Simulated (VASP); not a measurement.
# MnSe (Fm-3m) in VASP: further runs

MnSe is run at these levels: PBE+D4, PBE+D3(BJ); tasks: single point.

All numbers are computed with VASP 6.6.1; they aren't measurements. Logs are shortened: lines on timing, memory, paths and dates and some standing lists are left out, and cuts for length are marked.

### 1 The cell of the first run

The structure is cubic, space group Fm-3m (No. 225). Conventional cell: a = 5.268 Å, b = 5.268 Å, c = 5.268 Å, α = 90.00°, β = 90.00°, γ = 90.00°. Mn (site symmetry m-3m) has 6 Se at 2.63 Å within 3.5 Å. Within 3.5 Å of Se (site symmetry m-3m) lie 6 Mn at 2.63 Å.

### 2 Single point, PBE+D4, collinear spin, ferromagnetic start

Contents of INCAR:

```
PREC = Accurate
ENCUT = 520
EDIFF = 1E-7
ISMEAR = 0
SIGMA = 0.1
LREAL = False
LASPH = True
NELM = 150
ALGO = Normal
ISIF = 2
LWAVE = False
LCHARG = False
ISPIN = 2
MAGMOM = 4.6 0.11
LORBIT = 11
LMAXMIX = 4
GGA = PE
IVDW = 13
NBANDS = 20
```

Contents of KPOINTS:

```
regular mesh
0
Gamma
  14 14 14
```

Contents of POSCAR:

```
MnSe
1.0
    0.0000000000      2.6341384227      2.6341384227
    2.6341384227      0.0000000000      2.6341384227
    2.6341384227      2.6341384227      0.0000000000
Mn Se
1 1
Direct
    0.0000000000      0.0000000000      0.0000000000
    0.5000000000      0.5000000000      0.5000000000
```

Potentials or basis: VASP PAW PBE potentials, release 64 (Mn_pv, Se).

The run is started by

```
$ cat potpaw_PBE.64/Mn_pv/POTCAR potpaw_PBE.64/Se/POTCAR > POTCAR
$ mpirun -np 1 vasp_std > vasp.out
```

OUTCAR:

```text
PREC = Accurate
   ENCUT = 520
   EDIFF = 1E-7
   ISMEAR = 0
   LREAL = False
   LASPH = True
   NELM = 150
   ISIF = 2
   ISPIN = 2
   LORBIT = 11
   GGA = PE
   IVDW = 13

 ion  position               nearest neighbor table
   1  0.000  0.000  0.000-   2 2.63   2 2.63   2 2.63   2 2.63   2 2.63   2 2.63
   2  0.500  0.500  0.500-   1 2.63   1 2.63   1 2.63   1 2.63   1 2.63   1 2.63

  LATTYP: Found a face centered cubic cell.
 ALAT       =     5.2682768454

  Lattice vectors:

 A1 = (   0.0000000000,   2.6341384227,   2.6341384227)
 A2 = (   2.6341384227,   0.0000000000,   2.6341384227)
 A3 = (   2.6341384227,   2.6341384227,   0.0000000000)

Analysis of symmetry for initial positions (statically):
=====================================================================
 Subroutine PRICEL returns:
 Original cell was already a primitive cell.

 Routine SETGRP: Setting up the symmetry group for a
 face centered cubic supercell.

 Subroutine GETGRP returns: Found 48 space group operations
 (whereof 48 operations were pure point group operations)
 out of a pool of 48 trial point group operations.

The static configuration has the point symmetry O_h .

Analysis of symmetry for dynamics (positions and initial velocities):
=====================================================================
 Subroutine PRICEL returns:
 Original cell was already a primitive cell.

 Routine SETGRP: Setting up the symmetry group for a
 face centered cubic supercell.

 Subroutine GETGRP returns: Found 48 space group operations
 (whereof 48 operations were pure point group operations)
 out of a pool of 48 trial point group operations.

The dynamic configuration has the point symmetry O_h .

Analysis of structural, dynamic, and magnetic symmetry:
=====================================================================
 Subroutine PRICEL returns:
 Original cell was already a primitive cell.

 Routine SETGRP: Setting up the symmetry group for a
 face centered cubic supercell.

 Subroutine GETGRP returns: Found 48 space group operations
 (whereof 48 operations were pure point group operations)
 out of a pool of 48 trial point group operations.

The overall configuration has the point symmetry O_h .

 Subroutine INISYM returns: Found 48 space group operations
 (whereof 48 operations are pure point group operations),
 and found     1 'primitive' translations

----------------------------------------------------------------------------------------

                                     Primitive cell

  volume of cell :      36.5549

  direct lattice vectors                    reciprocal lattice vectors
     0.000000000  2.634138423  2.634138423    -0.189815385  0.189815385  0.189815385
     2.634138423  0.000000000  2.634138423     0.189815385 -0.189815385  0.189815385
     2.634138423  2.634138423  0.000000000     0.189815385  0.189815385 -0.189815385

  length of vectors
     3.725234283  3.725234283  3.725234283     0.328769892  0.328769892  0.328769892

  position of ions in fractional coordinates (direct lattice)
     0.000000000  0.000000000  0.000000000
     0.500000000  0.500000000  0.500000000

  ion indices of the primitive-cell ions
   primitive index   ion index
                 1           1
                 2           2

----------------------------------------------------------------------------------------

 KPOINTS: regular mesh

Automatic generation of k-mesh.
 Grid dimensions read from file:
 generate k-points for:   14   14   14

 Generating k-lattice:

  Cartesian coordinates                     Fractional coordinates (reciprocal lattice)
    -0.013558242  0.013558242  0.013558242     0.071428571  0.000000000  0.000000000
     0.013558242 -0.013558242  0.013558242     0.000000000  0.071428571  0.000000000
     0.013558242  0.013558242 -0.013558242     0.000000000  0.000000000  0.071428571

  Length of vectors
     0.023483564  0.023483564  0.023483564

  Shift w.r.t. Gamma in fractional coordinates (k-lattice)
     0.000000000  0.000000000  0.000000000

 Subroutine IBZKPT returns following result:
 ===========================================

 Found    104 irreducible k-points:

 Following reciprocal coordinates:
            Coordinates               Weight
  0.000000  0.000000  0.000000      1.000000
  0.071429  0.000000  0.000000      8.000000
  0.142857  0.000000  0.000000      8.000000
  0.214286  0.000000  0.000000      8.000000
  0.285714  0.000000  0.000000      8.000000
  0.357143  0.000000  0.000000      8.000000
[... 16 lines left out ...]
  0.214286  0.142857  0.000000     24.000000
  0.285714  0.142857  0.000000     24.000000
 [... further k-points ...]
   k-points           NKPTS =    104   k-points in BZ     NKDIM =    104   number of bands    NBANDS=     20
   number of dos      NEDOS =    301   number of ions     NIONS =      2
   total plane-waves  NPLWV =  21952
   dimension x,y,z NGX =    28 NGY =   28 NGZ =   28
   dimension x,y,z NGXF=    56 NGYF=   56 NGZF=   56
   ions per type =               1   1
   NGX,Y,Z   is equivalent  to a cutoff of  12.50, 12.50, 12.50 a.u.
   NGXF,Y,Z  is equivalent  to a cutoff of  24.99, 24.99, 24.99 a.u.
 SYSTEM =  unknown system
   PREC   = accura    normal or accurate (medium, high low for compatibility)
   ISTART =      0    job   : 0-new  1-cont  2-samecut
   ICHARG =      2    charge: 1-file 2-atom 10-const
   ISPIN  =      2    spin polarized calculation?
   LNONCOLLINEAR =      F non collinear calculations
   LSORBIT =      F    spin-orbit coupling
   LASPH  =      T    aspherical Exc in radial PAW
   ENCUT  =  520.0 eV  38.22 Ry    6.18 a.u.   6.93  6.93  6.93*2*pi/ulx,y,z
   NELM   =    150;   NELMIN=  2; NELMDL= -5     # of ELM steps
   EDIFF  = 0.1E-06   stopping-criterion for ELM
   LREAL  =      F    real-space projection
   EDIFFG = 0.1E-05   stopping-criterion for IOM
   NSW    =      0    number of steps for IOM
   IBRION =     -1    ionic relax: 0-MD 1-quasi-New 2-CG
   NFREE  =      0    steps in history (QN), initial steepest desc. (CG)
   ISIF   =      2    stress and relaxation
   ISYM   =      2    0-nonsym 1-usesym 2-fastsym
   POTIM  = 0.5000    time-step for ionic-motion
   TEBEG  =    0.0;   TEEND  =   0.0 temperature during run
   PSTRESS=    0.0 pullay stress
   NELECT =      19.0000    total number of electrons
   NUPDOWN=      -1.0000    fix difference up-down
   EMIN   =  10.00;   EMAX   =-10.00  energy-range for DOS
   EFERMI =   0.00;   METHOD = LEGACY
   ISMEAR =     0;   SIGMA  =   0.10  broadening in eV -4-tet -1-fermi 0-gaus
   EFERMI_NEDOS =   21; number of points for ismear=-14 and -15
   IALGO  =     38    algorithm
   IMIX   =      4    mixing-type and parameters
     AMIX     =   0.40;   BMIX     =  1.00
     AMIX_MAG =   1.60;   BMIX_MAG =  1.00
  volume/ion in A,a.u.               =      18.28       123.34
  Fermi-wavevector in a.u.,A,eV,Ry     =   1.316267  2.487385 23.572906  1.732560
  Thomas-Fermi vector in A             =   2.446391
   LORBIT       =     11    0 simple, 1 ext, 2 COOP (PROOUT), +10 PAW based schemes
   GGA     = PE    functional components
   LHFCALC =     F    Hartree Fock is set to
   AEXX    =    0.0000 exact exchange contribution
   IVDW    =    13    specifies the selected vdW correction
   LEPSILON=     F    determine dielectric tensor
   LRPA    =     F    only Hartree local field effects (RPA)
 spin polarized calculation
 Gauss-broadening in eV      SIGMA  =   0.10
  energy-cutoff  :      520.00
  volume of cell :       36.55
 maximum number of plane-waves:      1006
   NGX = 13   NGY = 13   NGZ = 13

 number of electron      18.9999992 magnetization       4.4316068

 Free energy of the ion-electron system (eV)
  ---------------------------------------------------
  ext. energy  EPLUGINS =         0.00000000
  ---------------------------------------------------
  free energy    TOTEN  =       -13.14457594 eV

  energy without entropy =      -13.13998978  energy(sigma->0) =      -13.14228286

 E-fermi :   6.7183     XC(G=0): -10.8360

 val. band max:        6.7027147892   @ k =   0.2143   0.1429   0.0714
 cond. band min:       6.7220396214   @ k =   0.0000   0.0000   0.0000
 fundamental gap:      0.0193248323
 Fermi energy:         6.7183178920

 spin component 1

 k-point     1 :       0.0000    0.0000    0.0000
  band No.  band energies     occupation
      1     -43.9439      1.00000
      2     -43.9439      1.00000
      3     -43.9439      1.00000
      4      -8.4715      1.00000
      5       3.2743      1.00000
      6       3.2743      1.00000
[... 12 lines left out ...]
     19      17.9597      0.00000
     20      17.9597      0.00000
[... 507 lines left out ...]
 k-point    24 :       0.2857    0.1429    0.0000
  band No.  band energies     occupation
      1     -43.9475      1.00000
      2     -43.9450      1.00000
      3     -43.9448      1.00000
      4      -7.7713      1.00000
      5       1.2227      1.00000
      6       2.4107      1.00000
[... 12 lines left out ...]
     19      18.9983      0.00000
     20      22.2090      0.00000

 [... further k-points ...]

 spin component 2

 k-point     1 :       0.0000    0.0000    0.0000
  band No.  band energies     occupation
      1     -39.6661      1.00000
      2     -39.6661      1.00000
      3     -39.6661      1.00000
      4      -8.2601      1.00000
      5       5.3225      1.00000
      6       5.3225      1.00000
[... 12 lines left out ...]
     19      19.4448      0.00000
     20      19.4448      0.00000
[... 507 lines left out ...]
 k-point    24 :       0.2857    0.1429    0.0000
  band No.  band energies     occupation
      1     -39.6710      1.00000
      2     -39.6675      1.00000
      3     -39.6673      1.00000
      4      -7.5897      1.00000
      5       2.0298      1.00000
      6       3.7515      1.00000
[... 12 lines left out ...]
     19      19.9208      0.00000
     20      22.7430      0.00000

 [... further k-points ...]

------------------------ aborting loop because EDIFF is reached ----------------------------------------

  DFT-D4 for vdW energy calculation

  Edisp (eV):   -0.92064

  FORCE on cell =-STRESS in cart. coord.  units (eV):
  Direction    XX          YY          ZZ          XY          YZ          ZX
  --------------------------------------------------------------------------------------
  -------------------------------------------------------------------------------------
  Total       0.02824     0.02824     0.02824    -0.00000     0.00000    -0.00000
  in kB       1.23775     1.23775     1.23775    -0.00000     0.00000    -0.00000
  external pressure =        1.24 kB  Pullay stress =        0.00 kB

 VOLUME and BASIS-vectors are now :
 -----------------------------------------------------------------------------
  energy-cutoff  :      520.00
  volume of cell :       36.55
      direct lattice vectors                 reciprocal lattice vectors
     0.000000000  2.634138423  2.634138423    -0.189815385  0.189815385  0.189815385
     2.634138423  0.000000000  2.634138423     0.189815385 -0.189815385  0.189815385
     2.634138423  2.634138423  0.000000000     0.189815385  0.189815385 -0.189815385

 POSITION                                       TOTAL-FORCE (eV/Angst)
 -----------------------------------------------------------------------------------
      0.00000      0.00000      0.00000        -0.000000      0.000000      0.000000
      2.63414      2.63414      2.63414         0.000000     -0.000000     -0.000000
 -----------------------------------------------------------------------------------
    total drift:                               -0.000000      0.000000      0.000000

  FREE ENERGIE OF THE ION-ELECTRON SYSTEM (eV)
  ---------------------------------------------------
  free  energy   TOTEN  =       -14.0652120323 eV

  energy  without entropy=      -14.0606258687  energy(sigma->0) =      -14.06291895

 total charge

# of ion       s       p       d       tot
------------------------------------------
    1        0.236   6.183   4.984  11.403
    2        1.448   2.415   0.047   3.910
--------------------------------------------------
tot          1.684   8.598   5.032  15.313

 magnetization (x)

# of ion       s       p       d       tot
------------------------------------------
    1        0.057   0.046   3.954   4.057
    2        0.025   0.032   0.018   0.075
--------------------------------------------------
tot          0.082   0.077   3.972   4.131
```

It took 2.6 min on 1 thread of Intel Xeon Platinum 8488C (Sapphire Rapids), shared host; peak memory 0.25 GiB.

What came out:

| Quantity | Value |
| --- | --- |
| Free energy | -14.0652 eV |
| Pressure | 0.1 GPa |
| Net moment | 4.43 μB per cell |
| Site moments | Mn +4.06; Se +0.07 μB |
| Valence electrons inside the program's atomic spheres | Mn 11.40; Se 3.91 |
| Dispersion energy per atom | -0.460 eV |

Caveat: a cell with one magnetic atom can't hold antiferromagnetic order, which such compounds often take; semilocal functionals often make such compounds metallic where correlation or magnetic order opens a gap, which also shifts bond lengths. With open d or f shells a metallic result of PBE can be an artefact of self-interaction; +U or a hybrid may open a gap.

### 3 Single point, PBE+D3(BJ), collinear spin, ferromagnetic start

This run uses another cell than the first one, of 18.17 Å³/atom.

Contents of INCAR:

```
ALGO = Fast
EDIFF = 1E-6
ENCUT = 520
GGA = PE
ISIF = 2
ISMEAR = 0
ISPIN = 2
IVDW = 12
LASPH = T
LCHARG = T
LELF = T
LMAXMIX = 4
LORBIT = 11
LREAL = F
LVHAR = T
LWAVE = F
MAGMOM = 4.6 0.11
NBANDS = 20
NELM = 150
PREC = Accurate
SIGMA = 0.1
```

Contents of KPOINTS:

```
k-points
0
Gamma
  14 14 14
```

Contents of POSCAR:

```
MnSe
1.0
    0.0000000000      2.6289335451      2.6289335451
    2.6289335451      0.0000000000      2.6289335451
    2.6289335451      2.6289335451      0.0000000000
Mn Se
1 1
Direct
    0.0000000000      0.0000000000      0.0000000000
    0.5000000000      0.5000000000      0.5000000000
```

Potentials or basis: VASP PAW PBE potentials, release 64 (Mn_pv, Se).

The run is started by

```
$ cat potpaw_PBE.64/Mn_pv/POTCAR potpaw_PBE.64/Se/POTCAR > POTCAR
$ mpirun -np 1 vasp_std > vasp.out
```

Run time: 1.7 min. Hardware: 1 thread of Intel Xeon Platinum 8375C at 2.90GHz (Ice Lake), shared host; peak memory 0.26 GiB.

It converged, with:

```yaml
Free_energy: -14.0863 eV
Pressure: 0.1 GPa
Net_moment: 4.42 μB per cell
Site_moments: Mn +4.05; Se +0.07 μB
Valence_electrons_inside_the_program's_atomic_spheres: Mn 11.41; Se 3.91
Dispersion_energy_per_atom: -0.474 eV
```

Levels at points of the mesh, in eV from the Fermi level:
Spin up:
```csv
k point,band 9,band 10,band 11,band 12,band 13,band 14,band 15,band 16
"(0.00, 0.00, 0.00)",-3.34,-1.55,-1.55,-1.55,1.81,8.58,8.58,8.58
"(0.50, 0.00, 0.00)",-2.92,-2.55,0.78,0.78,2.60,5.11,5.11,9.00
"(0.50, 0.50, 0.00)",-3.09,-2.77,-2.77,-2.27,0.51,5.17,11.32,12.21
```
Spin down:
| k point | band 4 | band 5 | band 6 | band 7 | band 8 | band 9 | band 10 | band 11 |
| --- | --- | --- | --- | --- | --- | --- | --- | --- |
| (0.00, 0.00, 0.00) | -15.01 | -1.39 | -1.39 | -1.39 | -0.01 | -0.01 | -0.01 | 0.09 |
| (0.50, 0.00, 0.00) | -13.66 | -6.83 | -3.44 | -3.44 | 0.95 | 0.95 | 1.15 | 3.05 |
| (0.50, 0.50, 0.00) | -13.47 | -5.97 | -3.26 | -3.26 | -1.16 | 0.52 | 1.21 | 1.21 |

Caveat: a cell with one magnetic atom can't hold antiferromagnetic order, which such compounds often take; semilocal functionals often make such compounds metallic where correlation or magnetic order opens a gap, which also shifts bond lengths. With open d or f shells a metallic result of PBE can be an artefact of self-interaction; +U or a hybrid may open a gap.
